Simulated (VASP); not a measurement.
# NbB2 (P6/mmm) in VASP: further runs

Runs on NbB2. Level: PBEsol. Tasks: relaxation of cell and atoms, vibrations by finite differences.

All numbers are computed with VASP 6.6.1; they aren't measurements. Logs are shortened: lines on timing, memory, paths and dates and some standing lists are left out, and cuts for length are marked.

## Step 1: Starting point

It takes space group P6/mmm (No. 191, hexagonal). The conventional cell has a = 3.086 Å, b = 3.086 Å, c = 3.306 Å, α = 90.00°, β = 90.00°, γ = 120.00°. Around Nb (site symmetry 6/mmm) lie 12 B at 2.43 Å. Around B (site symmetry -6m2) lie 3 B at 1.78 Å.

## Step 2: Relaxation of cell and atoms, PBEsol

File INCAR:

```
SYSTEM = NbB2
ALGO = Fast
EDIFF = 1E-7
EDIFFG = -0.002
ENCUT = 520
GGA = PS
IBRION = 2
ISIF = 3
ISMEAR = 0
KPAR = 4
LASPH = .True.
LCHARG = .False.
LREAL = .False.
LWAVE = .False.
NELM = 80
NSW = 80
PREC = Accurate
SIGMA = 0.1
```

File KPOINTS:

```
k-points
0
Gamma
  9 9 8
  0 0 0
```

File POSCAR:

```
NbB2
1.0
    3.0860000000      0.0000000000      0.0000000000
   -1.5430000000      2.6725544000      0.0000000000
    0.0000000000      0.0000000000      3.3060000000
Nb B
1 2
Direct
    0.0000000000      0.0000000000      0.0000000000
    0.3333333300      0.6666666700      0.5000000000
    0.6666666700      0.3333333300      0.5000000000
```

Potentials or basis: VASP PAW PBE potentials, release 64 (Nb_sv, B).

Launch:

```sh
$ cat potpaw_PBE.64/Nb_sv/POTCAR potpaw_PBE.64/B/POTCAR > POTCAR
$ mpirun -np 4 vasp_std > vasp.out
```

OUTCAR:

```text
SYSTEM = NbB2
   EDIFF = 1E-7
   EDIFFG = -0.002
   ENCUT = 520
   GGA = PS
   IBRION = 2
   ISIF = 3
   ISMEAR = 0
   LASPH = .True.
   LREAL = .False.
   NELM = 80
   NSW = 80
   PREC = Accurate

 ion  position               nearest neighbor table
   1  0.000  0.000  0.000-   2 2.43   3 2.43   2 2.43   3 2.43   3 2.43   3 2.43   2 2.43   2 2.43
                             3 2.43   3 2.43   2 2.43   2 2.43
   2  0.333  0.667  0.500-   3 1.78   3 1.78   3 1.78   1 2.43   1 2.43   1 2.43   1 2.43   1 2.43
                             1 2.43
   3  0.667  0.333  0.500-   2 1.78   2 1.78   2 1.78   1 2.43   1 2.43   1 2.43   1 2.43   1 2.43
                             1 2.43

  LATTYP: Found a hexagonal cell.
 ALAT       =     3.0860000000
 C/A-ratio  =     1.0712896954

  Lattice vectors:

 A1 = (   3.0860000000,   0.0000000000,   0.0000000000)
 A2 = (  -1.5430000000,   2.6725544000,   0.0000000000)
 A3 = (   0.0000000000,   0.0000000000,   3.3060000000)

Analysis of symmetry for initial positions (statically):
=====================================================================
 Subroutine PRICEL returns:
 Original cell was already a primitive cell.

 Routine SETGRP: Setting up the symmetry group for a
 hexagonal supercell.

 Subroutine GETGRP returns: Found 24 space group operations
 (whereof 24 operations were pure point group operations)
 out of a pool of 24 trial point group operations.

The static configuration has the point symmetry D_6h.

Analysis of symmetry for dynamics (positions and initial velocities):
=====================================================================
 Subroutine PRICEL returns:
 Original cell was already a primitive cell.

 Routine SETGRP: Setting up the symmetry group for a
 hexagonal supercell.

 Subroutine GETGRP returns: Found 24 space group operations
 (whereof 24 operations were pure point group operations)
 out of a pool of 24 trial point group operations.

The dynamic configuration has the point symmetry D_6h.

 Subroutine INISYM returns: Found 24 space group operations
 (whereof 24 operations are pure point group operations),
 and found     1 'primitive' translations

----------------------------------------------------------------------------------------

                                     Primitive cell

  volume of cell :      27.2662

  direct lattice vectors                    reciprocal lattice vectors
     3.086000000  0.000000000  0.000000000     0.324044070  0.187086931  0.000000000
    -1.543000000  2.672554400  0.000000000     0.000000000  0.374173862  0.000000000
     0.000000000  0.000000000  3.306000000     0.000000000  0.000000000  0.302480339

  length of vectors
     3.086000000  3.086000003  3.306000000     0.374173862  0.374173862  0.302480339

  position of ions in fractional coordinates (direct lattice)
     0.000000000  0.000000000  0.000000000
     0.333333330  0.666666670  0.500000000
     0.666666670  0.333333330  0.500000000

  ion indices of the primitive-cell ions
   primitive index   ion index
                 1           1
                 2           2
                 3           3

----------------------------------------------------------------------------------------

 KPOINTS: k-points

Automatic generation of k-mesh.
 Grid dimensions read from file:
 generate k-points for:    9    9    8

 Generating k-lattice:

  Cartesian coordinates                     Fractional coordinates (reciprocal lattice)
     0.036004897  0.020787437  0.000000000     0.111111111  0.000000000  0.000000000
     0.000000000  0.041574874  0.000000000     0.000000000  0.111111111  0.000000000
     0.000000000  0.000000000  0.037810042     0.000000000  0.000000000  0.125000000

  Length of vectors
     0.041574874  0.041574874  0.037810042

  Shift w.r.t. Gamma in fractional coordinates (k-lattice)
     0.000000000  0.000000000  0.000000000

 Subroutine IBZKPT returns following result:
 ===========================================

 Found     60 irreducible k-points:

 Following reciprocal coordinates:
            Coordinates               Weight
  0.000000  0.000000  0.000000      1.000000
  0.111111  0.000000  0.000000      6.000000
  0.222222  0.000000  0.000000      6.000000
  0.333333  0.000000  0.000000      6.000000
  0.444444  0.000000  0.000000      6.000000
  0.111111  0.111111  0.000000      6.000000
[... 16 lines left out ...]
  0.333333  0.222222  0.125000     24.000000
  0.333333  0.333333  0.125000      4.000000
 [... further k-points ...]
   k-points           NKPTS =     60   k-points in BZ     NKDIM =     60   number of bands    NBANDS=     13
   number of dos      NEDOS =    301   number of ions     NIONS =      3
   total plane-waves  NPLWV =  16128
   dimension x,y,z NGX =    24 NGY =   24 NGZ =   28
   dimension x,y,z NGXF=    48 NGYF=   48 NGZF=   56
   ions per type =               1   2
   NGX,Y,Z   is equivalent  to a cutoff of  12.93, 12.93, 14.08 a.u.
   NGXF,Y,Z  is equivalent  to a cutoff of  25.86, 25.86, 28.16 a.u.
 SYSTEM =  NbB2
   PREC   = accura    normal or accurate (medium, high low for compatibility)
   ISTART =      0    job   : 0-new  1-cont  2-samecut
   ICHARG =      2    charge: 1-file 2-atom 10-const
   ISPIN  =      1    spin polarized calculation?
   LNONCOLLINEAR =      F non collinear calculations
   LSORBIT =      F    spin-orbit coupling
   LASPH  =      T    aspherical Exc in radial PAW
   ENCUT  =  520.0 eV  38.22 Ry    6.18 a.u.   5.74  5.74  6.15*2*pi/ulx,y,z
   NELM   =     80;   NELMIN=  2; NELMDL= -5     # of ELM steps
   EDIFF  = 0.1E-06   stopping-criterion for ELM
   LREAL  =      F    real-space projection
   EDIFFG = -.2E-02   stopping-criterion for IOM
   NSW    =     80    number of steps for IOM
   IBRION =      2    ionic relax: 0-MD 1-quasi-New 2-CG
   NFREE  =      1    steps in history (QN), initial steepest desc. (CG)
   ISIF   =      3    stress and relaxation
   ISYM   =      2    0-nonsym 1-usesym 2-fastsym
   POTIM  = 0.5000    time-step for ionic-motion
   TEBEG  =    0.0;   TEEND  =   0.0 temperature during run
   PSTRESS=    0.0 pullay stress
   NELECT =      19.0000    total number of electrons
   NUPDOWN=      -1.0000    fix difference up-down
   EMIN   =  10.00;   EMAX   =-10.00  energy-range for DOS
   EFERMI =   0.00;   METHOD = LEGACY
   ISMEAR =     0;   SIGMA  =   0.10  broadening in eV -4-tet -1-fermi 0-gaus
   EFERMI_NEDOS =   21; number of points for ismear=-14 and -15
   IALGO  =     68    algorithm
   IMIX   =      4    mixing-type and parameters
     AMIX     =   0.40;   BMIX     =  1.00
     AMIX_MAG =   1.60;   BMIX_MAG =  1.00
  volume/ion in A,a.u.               =       9.09        61.33
  Fermi-wavevector in a.u.,A,eV,Ry     =   1.451390  2.742730 28.661138  2.106534
  Thomas-Fermi vector in A             =   2.568893
   LORBIT       =      0    0 simple, 1 ext, 2 COOP (PROOUT), +10 PAW based schemes
   GGA     = PS    functional components
   LHFCALC =     F    Hartree Fock is set to
   AEXX    =    0.0000 exact exchange contribution
   IVDW    =     0    specifies the selected vdW correction
   LEPSILON=     F    determine dielectric tensor
   LRPA    =     F    only Hartree local field effects (RPA)
 conjugate gradient relaxation of ions
 non-spin polarized calculation
 RMM-DIIS sequential band-by-band and
 Gauss-broadening in eV      SIGMA  =   0.10
  energy-cutoff  :      520.00
  volume of cell :       27.27
 maximum number of plane-waves:       746
 NGX is ok and might be reduce to    24
   NGX = 11   NGY = 11   NGZ = 13

--------------------------------------- Ionic step        1  -------------------------------------------

 number of electron      19.0000002 magnetization

 Free energy of the ion-electron system (eV)
  ---------------------------------------------------
  ext. energy  EPLUGINS =         0.00000000
  ---------------------------------------------------
  free energy    TOTEN  =       -27.41072966 eV

  energy without entropy =      -27.40626129  energy(sigma->0) =      -27.40849548

------------------------ aborting loop because EDIFF is reached ----------------------------------------

  FORCE on cell =-STRESS in cart. coord.  units (eV):
  Direction    XX          YY          ZZ          XY          YZ          ZX
  --------------------------------------------------------------------------------------
  -------------------------------------------------------------------------------------
  Total        0.1493660      0.1493660     -0.2000768      0.0000000      0.0000000      0.0000000
  in kB        8.7768170      8.7768170    -11.7566072      0.0000000      0.0000000      0.0000000
  external PRESSURE =       1.9323423 kB  Pullay stress =       0.0000000 kB
[... 133 lines left out ...]
  energy  without entropy=      -27.4070128067  energy(sigma->0) =      -27.40925750

--------------------------------------- Ionic step        5  -------------------------------------------

 number of electron      19.0000002 magnetization

 Free energy of the ion-electron system (eV)
  ---------------------------------------------------
  ext. energy  EPLUGINS =         0.00000000
  ---------------------------------------------------
  free energy    TOTEN  =       -27.41159551 eV

  energy without entropy =      -27.40713625  energy(sigma->0) =      -27.40936588

 E-fermi :  12.6367     XC(G=0): -13.2422

 val. band max:       12.6356742691   @ k =   0.1111   0.0000   0.3750
 cond. band min:      12.6442767132   @ k =   0.2222   0.0000   0.2500
 fundamental gap:      0.0086024441
 Fermi energy:        12.6366606437

 k-point     1 :       0.0000    0.0000    0.0000
  band No.  band energies     occupation
      1     -43.0005      2.00000
      2     -19.2138      2.00000
      3     -18.7550      2.00000
      4     -18.7550      2.00000
      5      -1.7115      2.00000
      6       8.2398      2.00000
      7       8.2398      2.00000
      8       8.2787      2.00000
      9       9.5354      2.00000
     10      13.9160      0.00000
     11      13.9160      0.00000
     12      15.8807      0.00000
     13      15.8808      0.00000
[... 353 lines left out ...]
 k-point    24 :       0.3333    0.3333    0.1250
  band No.  band energies     occupation
      1     -42.8924      2.00000
      2     -19.2882      2.00000
      3     -19.2882      2.00000
      4     -19.1131      2.00000
      5       3.3128      2.00000
      6       3.3128      2.00000
      7       4.3566      2.00000
      8       8.6703      2.00000
      9       8.6703      2.00000
     10      13.3340      0.00000
     11      13.3340      0.00000
     12      13.8323      0.00000
     13      19.6737      0.00000

 [... further k-points ...]
[... 5 lines left out ...]
  --------------------------------------------------------------------------------------
  -------------------------------------------------------------------------------------
  Total        0.0040226      0.0040226     -0.0000626      0.0000000      0.0000000      0.0000000
  in kB        0.2362899      0.2362899     -0.0036783      0.0000000      0.0000000      0.0000000
  external PRESSURE =       0.1563005 kB  Pullay stress =       0.0000000 kB
[... 18 lines left out ...]
  FREE ENERGIE OF THE ION-ELECTRON SYSTEM (eV)
  ---------------------------------------------------
  free  energy   TOTEN  =       -27.4115955105 eV

  energy  without entropy=      -27.4071362526  energy(sigma->0) =      -27.40936588

 reached required accuracy - stopping structural energy minimisation
```

Wall time 44 s (4 MPI ranks of Intel Xeon Platinum 8259CL at 2.50GHz (Skylake/Cascade Lake), shared host); peak memory 0.15 GiB.

What came out:

```
Free energy                            : -27.4116 eV
Relaxed volume                         : 9.09 Å³/atom
Relaxed cell                           : a = 3.094 Å, b = 3.094 Å, c = 3.290 Å, α = 90.00°, β = 90.00°, γ = 120.00°
Space group after relaxing (to 0.05 Å) : P6/mmm (No. 191)
Energy gained by relaxing              : 0.3 meV/atom
Ionic steps                            : 5
Pressure after relaxing                : 0.0 GPa
Band gap on the k mesh                 : none (metal or under the smearing width)
```

The path:
| step | energy change (eV) | largest force (eV/Å) | pressure (GPa) | volume (Å³) |
| --- | --- | --- | --- | --- |
| 1 | 0.0000 | 0.0000 | 0.19 | 27.27 |
| 2 | -0.0008 | 0.0000 | -0.33 | 27.31 |
| 3 | -0.0008 | 0.0000 | -0.43 | 27.32 |
| 4 | -0.0008 | 0.0000 | 0.55 | 27.23 |
| 5 | -0.0009 | 0.0000 | 0.02 | 27.28 |

Final structure:
```
CELL_PARAMETERS angstrom
3.09385 0.00000 0.00000
-1.54693 2.67935 0.00000
0.00000 0.00000 3.29035
ATOMIC_POSITIONS crystal
Nb 0.00000 0.00000 0.00000
B 0.33333 0.66667 0.50000
B 0.66667 0.33333 0.50000
```

Caveat: the PAW data sets were made with another functional, which shifts forces and pressure a little.

[end of part 1 of 2]
